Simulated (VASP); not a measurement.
# Which magnetic order does Ba2FeMoO6 take?

Wanted: the lowest of several collinear orders of Ba2FeMoO6. The start is a cell from a database of measured crystal structures.

Method: PBE, DFT+U (Fe d 4.5 eV, Mo d 2 eV), spin-polarised, from parallel moments; plane waves and PAW (Ba_sv, Fe, Mo_sv, O), in the first sound run; inputs show where later runs differ, in VASP 6.6.1.

## Step 1: Set-up

The structure is cubic, space group Fm-3m (No. 225). Conventional cell: a = 8.069 Å, b = 8.069 Å, c = 8.069 Å, α = 90.00°, β = 90.00°, γ = 90.00°. Ba has 12 O at 2.85 Å nearest. Fe has 6 O at 2.07 Å nearest. Nearest to Mo lie 6 O at 1.96 Å. O has 1 Mo at 1.96 Å and 1 Fe at 2.07 Å and 4 Ba at 2.85 Å nearest. Farther neighbours and most contacts between anions are not listed.

Structure file:

```
Ba Fe Mo O
1.0
     0.00000    4.03450    4.03450
     4.03450    0.00000    4.03450
     4.03450    4.03450    0.00000
Ba Fe Mo O
2 1 1 6
Cartesian
  2.0173 2.0173 2.0173
  6.0518 6.0518 6.0518
  4.0345 4.0345 4.0345
  0.0000 0.0000 0.0000
  1.9624 4.0345 4.0345
  4.0345 1.9624 4.0345
  6.1066 4.0345 4.0345
  4.0345 6.1066 4.0345
  4.0345 4.0345 1.9624
  4.0345 4.0345 6.1066
```

## Step 2: Magnetic order, 10 atoms, start order ferro

Each run starts from other signs of the moments at the same geometry and cutoff; gentle mixing helps it keep them. Any wave vector in a name is a fraction of the reciprocal vectors of the first cell as typed.

INCAR

```
SYSTEM = Ba2FeMoO6
PREC = Normal
ENCUT = 480
EDIFF = 1E-06
NELM = 150
ISMEAR = -1
SIGMA = 0.05
LREAL = .FALSE.
ALGO = Normal
GGA = PE
NBANDS = 49
ISPIN = 2
MAGMOM = 0 0 4 2 0 0 0 0 0 0
LDAU = .TRUE.
LDAUTYPE = 2
LDAUL = -1 2 2 -1
LDAUU = 0 4.5 2 0
LDAUJ = 0 0 0 0
LDAUPRINT = 1
LASPH = .TRUE.
LMAXMIX = 4
LORBIT = 11
LWAVE = .FALSE.
LCHARG = .TRUE.
KPAR = 4
AMIX = 0.2
BMIX = 1E-04
AMIX_MAG = 0.8
BMIX_MAG = 1E-04
```

POSCAR

```
Ba2FeMoO6
1.0
    0.0000000000      4.0345000000      4.0345000000
    4.0345000000      0.0000000000      4.0345000000
    4.0345000000      4.0345000000      0.0000000000
Ba Fe Mo O
2 1 1 6
Direct
    0.2500000000      0.2500000000      0.2500000000
    0.7500000000      0.7500000000      0.7500000000
    0.5000000000      0.5000000000      0.5000000000
    0.0000000000      0.0000000000      0.0000000000
    0.7568000000      0.2432000000      0.2432000000
    0.2432000000      0.7568000000      0.2432000000
    0.2432000000      0.7568000000      0.7568000000
    0.7568000000      0.2432000000      0.7568000000
    0.2432000000      0.2432000000      0.7568000000
    0.7568000000      0.7568000000      0.2432000000
```

KPOINTS

```
Automatic mesh
0
Gamma
8 8 8
0 0 0
```

The projector-augmented-wave data sets are Ba_sv, Fe, Mo_sv and O (PBE family, release 64).

Run with:

```console
$ mpirun -np 4 vasp_std
```

What it wrote:

```text
[banner, memory and clock lines left out]
running    4 mpi-ranks, on    1 nodes
 distrk:  each k-point on    1 cores,    4 groups
 distr:  one band on    1 cores,    1 groups

 POSCAR found type information on POSCAR BaFeMoO
 POSCAR found :  4 types and      10 ions
 LDA part: xc-table for (Slater+PW92), standard interpolation
 POSCAR, INCAR and KPOINTS ok, starting setup
 FFT: planning ... GRIDC
 FFT: planning ... GRID_SOFT
 FFT: planning ... GRID
 WAVECAR not read
 entering main loop
       N       E                     dE             d eps       ncg     rms          rms(c)
DAV:   1     0.795945335238E+03    0.79595E+03   -0.37509E+04  5684   0.153E+03
DAV:   2    -0.829856239009E+01   -0.80424E+03   -0.76275E+03  6683   0.415E+02
DAV:   3    -0.857468358340E+02   -0.77448E+02   -0.76336E+02  6935   0.144E+02
DAV:   4    -0.888333433107E+02   -0.30865E+01   -0.30564E+01  8544   0.267E+01
DAV:   5    -0.889199573125E+02   -0.86614E-01   -0.86466E-01  7651   0.376E+00    0.554E+01
DAV:   6    -0.723053046278E+02    0.16615E+02   -0.38433E+01  8093   0.426E+01    0.357E+01
DAV:   7    -0.714112325627E+02    0.89407E+00   -0.17680E+01  8448   0.407E+01    0.285E+01
DAV:   8    -0.710662908771E+02    0.34494E+00   -0.37087E+00  8507   0.223E+01    0.175E+01
DAV:   9    -0.711497366418E+02   -0.83446E-01   -0.64866E-01  6612   0.394E+00    0.121E+01
DAV:  10    -0.711942109443E+02   -0.44474E-01   -0.83684E-01  8059   0.110E+01    0.476E+00
DAV:  11    -0.711402647160E+02    0.53946E-01   -0.27317E-01  7940   0.566E+00    0.185E+00
DAV:  12    -0.711587806908E+02   -0.18516E-01   -0.18849E-02  7526   0.726E-01    0.110E+00
DAV:  13    -0.711751327249E+02   -0.16352E-01   -0.20562E-02  7339   0.978E-01    0.463E-01
DAV:  14    -0.711748150893E+02    0.31764E-03   -0.57086E-03  8238   0.845E-01    0.184E-01
DAV:  15    -0.711750209488E+02   -0.20586E-03   -0.97627E-04  8228   0.260E-01    0.133E-01
DAV:  16    -0.711750618853E+02   -0.40937E-04   -0.40179E-04  8327   0.244E-01    0.551E-02
DAV:  17    -0.711750862924E+02   -0.24407E-04   -0.50718E-05  7363   0.480E-02    0.306E-02
DAV:  18    -0.711750883661E+02   -0.20737E-05   -0.20316E-05  8141   0.373E-02    0.101E-02
DAV:  19    -0.711750892260E+02   -0.85994E-06   -0.89402E-06  7741   0.263E-02
   1 F= -.71175089E+02 E0= -.71169739E+02  d E =-.107007E-01  mag=     4.0002
```

Wall time 68 s (4 MPI ranks of Intel Xeon Platinum 8375C at 2.90GHz (Ice Lake), shared host); peak memory 1.5 GiB.

Lines that name or quote the potential files are left out of all logs, and their timing lines are given in words.

From OUTCAR (step 2):

```text
ion  position               nearest neighbor table
   1  0.250  0.250  0.250-   5 2.85   8 2.85  10 2.85   6 2.85   7 2.85  10 2.85   7 2.85   8 2.85
                             9 2.85   5 2.85   6 2.85   9 2.85   4 3.49   4 3.49   4 3.49   3 3.49
   2  0.750  0.750  0.750-   7 2.85   8 2.85  10 2.85   5 2.85   6 2.85  10 2.85   5 2.85   8 2.85
                             9 2.85   6 2.85   7 2.85   9 2.85   3 3.49   3 3.49   4 3.49   3 3.49
   3  0.500  0.500  0.500-   5 2.07   6 2.07   7 2.07   8 2.07   9 2.07  10 2.07   1 3.49   1 3.49
                             1 3.49   2 3.49   2 3.49   2 3.49   2 3.49   1 3.49
   4  0.000  0.000  0.000-   5 1.96   6 1.96   7 1.96   8 1.96   9 1.96  10 1.96   2 3.49   2 3.49
                             2 3.49   1 3.49   1 3.49   1 3.49   2 3.49   1 3.49
   5  0.757  0.243  0.243-   4 1.96   3 2.07   1 2.85   2 2.85   2 2.85   1 2.85
   6  0.243  0.757  0.243-   4 1.96   3 2.07   1 2.85   2 2.85   2 2.85   1 2.85
   7  0.243  0.757  0.757-   4 1.96   3 2.07   2 2.85   2 2.85   1 2.85   1 2.85
   8  0.757  0.243  0.757-   4 1.96   3 2.07   2 2.85   2 2.85   1 2.85   1 2.85
   9  0.243  0.243  0.757-   4 1.96   3 2.07   1 2.85   2 2.85   2 2.85   1 2.85
  10  0.757  0.757  0.243-   4 1.96   3 2.07   2 2.85   2 2.85   1 2.85   1 2.85

  LATTYP: Found a face centered cubic cell.
 ALAT       =     8.0690000000

 Subroutine GETGRP returns: Found 48 space group operations
 (whereof 48 operations were pure point group operations)

The static configuration has the point symmetry O_h .

 Found     29 irreducible k-points:

   k-points           NKPTS =     29   k-points in BZ     NKDIM =     29   number of bands    NBANDS=     49

   dimension x,y,z NGX =    32 NGY =   32 NGZ =   32
   dimension x,y,z NGXF=    64 NGYF=   64 NGZF=   64

   ENCUT  =  480.0 eV  35.28 Ry    5.94 a.u.  10.19 10.19 10.19*2*pi/ulx,y,z

   NELECT =      78.0000    total number of electrons

 k-points in reciprocal lattice and weights: Automatic mesh
   0.00000000  0.00000000  0.00000000       0.002
   0.12500000  0.00000000  0.00000000       0.016
   0.25000000  0.00000000  0.00000000       0.016
   0.37500000  0.00000000  0.00000000       0.016
   0.50000000  0.00000000  0.00000000       0.008
   0.12500000  0.12500000  0.00000000       0.012
   0.25000000  0.12500000  0.00000000       0.047
   0.37500000  0.12500000  0.00000000       0.047
   0.50000000  0.12500000  0.00000000       0.047
[...]
-0.37500000  0.50000000  0.12500000       0.023
  -0.25000000  0.50000000  0.25000000       0.012

atom =   3  type =  2  l = 2

 onsite density matrix

spin component  1

  0.9733 -0.0000 -0.0000  0.0000 -0.0000
 -0.0000  0.9733 -0.0000 -0.0000 -0.0000
 -0.0000 -0.0000  1.0354 -0.0000 -0.0000
  0.0000 -0.0000 -0.0000  0.9733 -0.0000
 -0.0000 -0.0000 -0.0000 -0.0000  1.0354

spin component  2

  0.1888  0.0000  0.0000 -0.0000  0.0000
  0.0000  0.1888  0.0000  0.0000  0.0000
  0.0000  0.0000  0.1728 -0.0000  0.0000
 -0.0000  0.0000 -0.0000  0.1888  0.0000
  0.0000  0.0000  0.0000  0.0000  0.1728

 occupancies and eigenvectors

  o =  0.1728  v =  0.0000  0.0000  0.0000  0.0000  0.0000  0.0000  0.0000 -0.0307  0.0000  0.9995      0.0000  0.0000  0.0000  0.0000  0.0000  0.0000  0.0000  0.0000  0.0000  0.0000
  o =  0.1728  v =  0.0000  0.0000  0.0000  0.0000  0.0000  0.0000 -0.0000 -0.9995 -0.0000 -0.0307      0.0000  0.0000  0.0000  0.0000  0.0000  0.0000  0.0000  0.0000  0.0000  0.0000
  o =  0.1888  v =  0.0000  0.0000  0.0000  0.0000  0.0000  0.0000 -0.0392 -0.0000  0.9992 -0.0000      0.0000  0.0000  0.0000  0.0000  0.0000  0.0000  0.0000  0.0000  0.0000  0.0000
  o =  0.1888  v =  0.0000  0.0000  0.0000  0.0000  0.0000  0.0000  0.9992 -0.0000  0.0392 -0.0000      0.0000  0.0000  0.0000  0.0000  0.0000  0.0000  0.0000  0.0000  0.0000  0.0000
  o =  0.1888  v =  0.0000  0.0000  0.0000  0.0000  0.0000  1.0000  0.0000  0.0000  0.0000  0.0000      0.0000  0.0000  0.0000  0.0000  0.0000  0.0000  0.0000  0.0000  0.0000  0.0000
  o =  0.9733  v =  1.0000  0.0000  0.0000  0.0000  0.0000  0.0000  0.0000  0.0000  0.0000  0.0000      0.0000  0.0000  0.0000  0.0000  0.0000  0.0000  0.0000  0.0000  0.0000  0.0000
  o =  0.9733  v =  0.0000 -0.9504 -0.0000  0.3111 -0.0000  0.0000  0.0000  0.0000  0.0000  0.0000      0.0000  0.0000  0.0000  0.0000  0.0000  0.0000  0.0000  0.0000  0.0000  0.0000
  o =  0.9733  v =  0.0000 -0.3111 -0.0000 -0.9504 -0.0000  0.0000  0.0000  0.0000  0.0000  0.0000      0.0000  0.0000  0.0000  0.0000  0.0000  0.0000  0.0000  0.0000  0.0000  0.0000
  o =  1.0354  v =  0.0000  0.0000  0.0266  0.0000 -0.9996  0.0000  0.0000  0.0000  0.0000  0.0000      0.0000  0.0000  0.0000  0.0000  0.0000  0.0000  0.0000  0.0000  0.0000  0.0000
  o =  1.0354  v =  0.0000  0.0000 -0.9996  0.0000 -0.0266  0.0000  0.0000  0.0000  0.0000  0.0000      0.0000  0.0000  0.0000  0.0000  0.0000  0.0000  0.0000  0.0000  0.0000  0.0000

atom =   4  type =  3  l = 2

 onsite density matrix

spin component  1

  0.2363  0.0000 -0.0000 -0.0000 -0.0000
  0.0000  0.2363 -0.0000 -0.0000 -0.0000
 -0.0000 -0.0000  0.4172  0.0000  0.0000
 -0.0000 -0.0000  0.0000  0.2363  0.0000
 -0.0000 -0.0000  0.0000  0.0000  0.4172

spin component  2

  0.4146 -0.0000 -0.0000  0.0000  0.0000
 -0.0000  0.4146  0.0000  0.0000  0.0000
 -0.0000  0.0000  0.4050  0.0000  0.0000
  0.0000  0.0000  0.0000  0.4146 -0.0000
  0.0000  0.0000  0.0000 -0.0000  0.4050

 occupancies and eigenvectors

  o =  0.2363  v =  0.0000  0.9625  0.0000 -0.2713  0.0000  0.0000  0.0000  0.0000  0.0000  0.0000      0.0000  0.0000  0.0000  0.0000  0.0000  0.0000  0.0000  0.0000  0.0000  0.0000
  o =  0.2363  v =  0.0000 -0.2713  0.0000 -0.9625 -0.0000  0.0000  0.0000  0.0000  0.0000  0.0000      0.0000  0.0000  0.0000  0.0000  0.0000  0.0000  0.0000  0.0000  0.0000  0.0000
  o =  0.2363  v =  1.0000  0.0000  0.0000  0.0000  0.0000  0.0000  0.0000  0.0000  0.0000  0.0000      0.0000  0.0000  0.0000  0.0000  0.0000  0.0000  0.0000  0.0000  0.0000  0.0000
  o =  0.4050  v =  0.0000  0.0000  0.0000  0.0000  0.0000  0.0000 -0.0000  0.1299  0.0000  0.9915      0.0000  0.0000  0.0000  0.0000  0.0000  0.0000  0.0000  0.0000  0.0000  0.0000
  o =  0.4050  v =  0.0000  0.0000  0.0000  0.0000  0.0000  0.0000  0.0000  0.9915 -0.0000 -0.1299      0.0000  0.0000  0.0000  0.0000  0.0000  0.0000  0.0000  0.0000  0.0000  0.0000
  o =  0.4146  v =  0.0000  0.0000  0.0000  0.0000  0.0000  0.0000 -0.8708  0.0000  0.4916 -0.0000      0.0000  0.0000  0.0000  0.0000  0.0000  0.0000  0.0000  0.0000  0.0000  0.0000
  o =  0.4146  v =  0.0000  0.0000  0.0000  0.0000  0.0000  0.0000 -0.4916 -0.0000 -0.8708  0.0000      0.0000  0.0000  0.0000  0.0000  0.0000  0.0000  0.0000  0.0000  0.0000  0.0000
  o =  0.4146  v =  0.0000  0.0000  0.0000  0.0000  0.0000  1.0000  0.0000  0.0000  0.0000  0.0000      0.0000  0.0000  0.0000  0.0000  0.0000  0.0000  0.0000  0.0000  0.0000  0.0000
  o =  0.4172  v =  0.0000  0.0000  0.0083 -0.0000 -1.0000  0.0000  0.0000  0.0000  0.0000  0.0000      0.0000  0.0000  0.0000  0.0000  0.0000  0.0000  0.0000  0.0000  0.0000  0.0000
  o =  0.4172  v =  0.0000 -0.0000  1.0000  0.0000  0.0083  0.0000  0.0000  0.0000  0.0000  0.0000      0.0000  0.0000  0.0000  0.0000  0.0000  0.0000  0.0000  0.0000  0.0000  0.0000

 average (electrostatic) potential at core
       1 -33.3105       2 -33.3105       3 -46.3387       4 -78.7302       5 -70.0669
       6 -70.0669       7 -70.0669       8 -70.0669       9 -70.0669      10 -70.0669

 E-fermi :   5.6384

 spin component 1
 k-point     1 :       0.0000    0.0000    0.0000
  band No.  band energies     occupation
    ...
     37       3.0569      1.00000
     38       3.0569      1.00000
     39       3.3676      1.00000
     40       3.3676      1.00000
     41       3.3676      1.00000
     42       6.5482      0.00000
     43       6.5482      0.00000
     44       6.5482      0.00000
     45       8.5030      0.00000
     46       8.5030      0.00000
    ...

 k-point     2 :       0.1250    0.0000    0.0000
  band No.  band energies     occupation
    ...
     37       3.1046      1.00000
     38       3.1047      1.00000
     39       3.2837      1.00000
     40       3.2837      1.00000
     41       3.3238      1.00000
     42       6.5615      0.00000
     43       6.5835      0.00000
     44       6.5835      0.00000
     45       8.7224      0.00000
     46       8.7224      0.00000
    ...

 k-point     3 :       0.2500    0.0000    0.0000
  band No.  band energies     occupation
    ...
     37       3.0089      1.00000
     38       3.0089      1.00000
     39       3.2027      1.00000
     40       3.3314      1.00000
     41       3.3314      1.00000
     42       6.5914      0.00000
     43       6.6412      0.00000
     44       6.6412      0.00000
     45       9.3078      0.00000
     46       9.3078      0.00000
    ...

 k-point     4 :       0.3750    0.0000    0.0000
  band No.  band energies     occupation
    ...
     37       2.7949      1.00000
     38       2.7949      1.00000
     39       3.0361      1.00000
     40       3.5375      1.00000
     41       3.5375      1.00000
     42       6.6185      0.00000
     43       6.6735      0.00000
     44       6.6735      0.00000
     45      10.0661      0.00000
     46      10.0661      0.00000
    ...

 k-point     5 :       0.5000    0.0000    0.0000
  band No.  band energies     occupation
    ...
     37       2.6999      1.00000
     38       2.6999      1.00000
     39       2.9199      1.00000
     40       3.6323      1.00000
     41       3.6323      1.00000
     42       6.6290      0.00000
     43       6.6813      0.00000
     44       6.6813      0.00000
     45      10.3398      0.00000
     46      10.3398      0.00000
    ...

 k-point     6 :       0.1250    0.1250    0.0000
  band No.  band energies     occupation
    ...
     37       2.9783      1.00000
     38       3.0734      1.00000
     39       3.2348      1.00000
     40       3.2348      1.00000
     41       3.3549      1.00000
     42       6.5117      0.00000
     43       6.6295      0.00000
     44       6.6295      0.00000
     45       8.7797      0.00000
     46       8.8013      0.00000
    ...

  Total        3.6154335      3.6154335      3.6154335      0.0000000      0.0000000      0.0000000
  in kB       44.1033735     44.1033735     44.1033735      0.0000000      0.0000000      0.0000000
  external PRESSURE =      44.1033735 kB  Pullay stress =       0.0000000 kB

  energy-cutoff  :      480.00
  volume of cell :      131.34
      direct lattice vectors                 reciprocal lattice vectors
     0.000000000  4.034500000  4.034500000    -0.123931094  0.123931094  0.123931094
     4.034500000  0.000000000  4.034500000     0.123931094 -0.123931094  0.123931094
     4.034500000  4.034500000  0.000000000     0.123931094  0.123931094 -0.123931094

 POSITION                                       TOTAL-FORCE (eV/Angst)
 -----------------------------------------------------------------------------------
      2.01725      2.01725      2.01725        -0.000000     -0.000000      0.000000
      6.05175      6.05175      6.05175         0.000000     -0.000000      0.000000
      4.03450      4.03450      4.03450        -0.000000     -0.000000      0.000000
      0.00000      0.00000      0.00000        -0.000000     -0.000000      0.000000
      1.96238      4.03450      4.03450         0.114721     -0.000000      0.000000
      4.03450      1.96238      4.03450        -0.000000      0.114721      0.000000
      6.10662      4.03450      4.03450        -0.114721     -0.000000      0.000000
      4.03450      6.10662      4.03450        -0.000000     -0.114721      0.000000
      4.03450      4.03450      1.96238        -0.000000     -0.000000      0.114721
      4.03450      4.03450      6.10662        -0.000000     -0.000000     -0.114721
 -----------------------------------------------------------------------------------
    total drift:                               -0.000000     -0.000000     -0.000000

  FREE ENERGIE OF THE ION-ELECTRON SYSTEM (eV)
  ---------------------------------------------------
  free  energy   TOTEN  =       -71.1750892260 eV

  energy  without entropy=      -71.1643885461  energy(sigma->0) =      -71.16973889

 total charge
# of ion       s       p       d       tot
------------------------------------------
    1        2.005   5.646   0.312   7.963
    2        2.005   5.646   0.312   7.963
    3        0.327   0.456   5.879   6.661
    4        2.367   6.346   3.539  12.252
    5        1.568   3.465   0.000   5.033
    6        1.568   3.465   0.000   5.033
    7        1.568   3.465   0.000   5.033
    8        1.568   3.465   0.000   5.033
    9        1.568   3.465   0.000   5.033
   10        1.568   3.465   0.000   5.033
--------------------------------------------------
tot         16.111  38.886  10.041  65.038

 magnetization (x)
# of ion       s       p       d       tot
------------------------------------------
    1       -0.000   0.000  -0.006  -0.007
    2       -0.000   0.000  -0.006  -0.007
    3        0.018   0.021   4.074   4.113
    4        0.002   0.003  -0.508  -0.502
    5        0.006   0.068   0.000   0.074
    6        0.006   0.068   0.000   0.074
    7        0.006   0.068   0.000   0.074
    8        0.006   0.068   0.000   0.074
    9        0.006   0.068   0.000   0.074
   10        0.006   0.068   0.000   0.074
--------------------------------------------------
tot          0.054   0.432   3.553   4.039

[... 6 further parts left out ...]
```

The magnetic state follows from one typed start and may not be the lowest. Harder data sets than Ba_sv exist (the GW ones), and pressures, volumes and forces can shift noticeably with them.

Numbers from this step:

| Property | Result |
| --- | --- |
| electronic cycles | 19 |
| electrons | 78 |
| free energy (TOTEN) | -71.1751 eV |
| energy at zero smearing | -71.1697 eV |
| Fermi energy | 5.638 eV |
| moment of the cell, from the last line of the log | 4.000 μB |
| metallic | yes |

Spin moment in the PAW sphere by atom:

```csv
atom,spin moment in the PAW sphere (μB)
Ba1,-0.01
Ba2,-0.01
Fe3,4.11
Mo4,-0.50
O5,0.07
O6,0.07
O7,0.07
O8,0.07
O9,0.07
O10,0.07
```

Force by atom:

```csv
atom,x (eV/Å),y (eV/Å),z (eV/Å),size
Ba1,0.000,0.000,0.000,0.000
Ba2,0.000,0.000,0.000,0.000
Fe3,0.000,0.000,0.000,0.000
Mo4,0.000,0.000,0.000,0.000
O5,0.115,0.000,0.000,0.115
O6,0.000,0.115,0.000,0.115
O7,-0.115,0.000,0.000,0.115
O8,0.000,-0.115,0.000,0.115
O9,0.000,0.000,0.115,0.115
O10,0.000,0.000,-0.115,0.115
```

Spin density in the ac plane of the conventional cell at fractional y = 0.000, with atoms of Fe and Mo and O within 0.2 Å of it.

Values in e/Å³, 12 rows by 16 columns, each cell a mean:
```
-0.1 -0.1  0.0  0.0  0.1  0.0  0.2  2.0  2.7  0.6  0.0  0.0  0.1  0.0  0.0 -0.1
 0.0  0.0  0.0  0.0  0.0  0.0  0.0  0.1  0.1  0.0  0.0  0.0  0.0  0.0  0.0  0.0
 0.1  0.0  0.0  0.0  0.0  0.0  0.0  0.1  0.1  0.0  0.0  0.0  0.0  0.0  0.0  0.1
 0.1  0.0  0.0  0.0  0.0  0.0  0.0  0.0  0.1  0.0  0.0  0.0  0.0  0.0  0.0  0.0
 0.3  0.1  0.0  0.0  0.0  0.0  0.0  0.0  0.0  0.0  0.0  0.0  0.0  0.0  0.0  0.2
 3.9  0.8  0.0  0.1  0.1  0.0  0.0 -0.1 -0.2  0.0  0.0  0.1  0.1  0.0  0.3  2.9
 2.7  0.6  0.0  0.0  0.1  0.0  0.0 -0.1 -0.1 -0.1  0.0  0.0  0.1  0.0  0.2  2.0
 0.1  0.0  0.0  0.0  0.0  0.0  0.0  0.0  0.0  0.0  0.0  0.0  0.0  0.0  0.0  0.1
 0.1  0.0  0.0  0.0  0.0  0.0  0.0  0.1  0.1  0.0  0.0  0.0  0.0  0.0  0.0  0.1
 0.1  0.0  0.0  0.0  0.0  0.0  0.0  0.0  0.1  0.0  0.0  0.0  0.0  0.0  0.0  0.0
 0.0  0.0  0.0  0.0  0.0  0.0  0.0  0.2  0.3  0.1  0.0  0.0  0.0  0.0  0.0  0.0
-0.2  0.0  0.0  0.1  0.1  0.0  0.3  2.9  3.9  0.8  0.0  0.1  0.1  0.0  0.0 -0.1
```
Columns run along a (8.1 Å), rows up along c (8.1 Å), edges of the conventional cell, whose origin can differ from the input's. Atoms in or near the plane, at fractional coordinates: Fe at (0.50, 0.00), Fe at (0.00, 0.50), Mo at (0.00, 0.00), Mo at (0.50, 0.50), O at (0.24, 0.00), O at (0.74, 0.50), O at (0.76, 0.00), O at (0.26, 0.50), O at (0.00, 0.24), O at (0.50, 0.74), O at (0.50, 0.26), O at (0.00, 0.76).

[end of part 1 of 3]

[Lines on the potential files, build, host, timing and source positions are cut from VASP's logs without a mark.]

[Logs are printed without paths, hosts, clocks, repeated set-up lines and the standing remarks that a program may print on its own settings, such as how far it seeks lower states.]

[Hosts, paths, dates, database ids (printed as entryN), source tags and the programs' standing remarks are cut or masked in the printed files.]

[Runs that stopped without an error message from VASP are left out.]

[In band tables of VASP the shares of atoms and orbitals are scaled to a sum of 1 inside the atoms' spheres.]
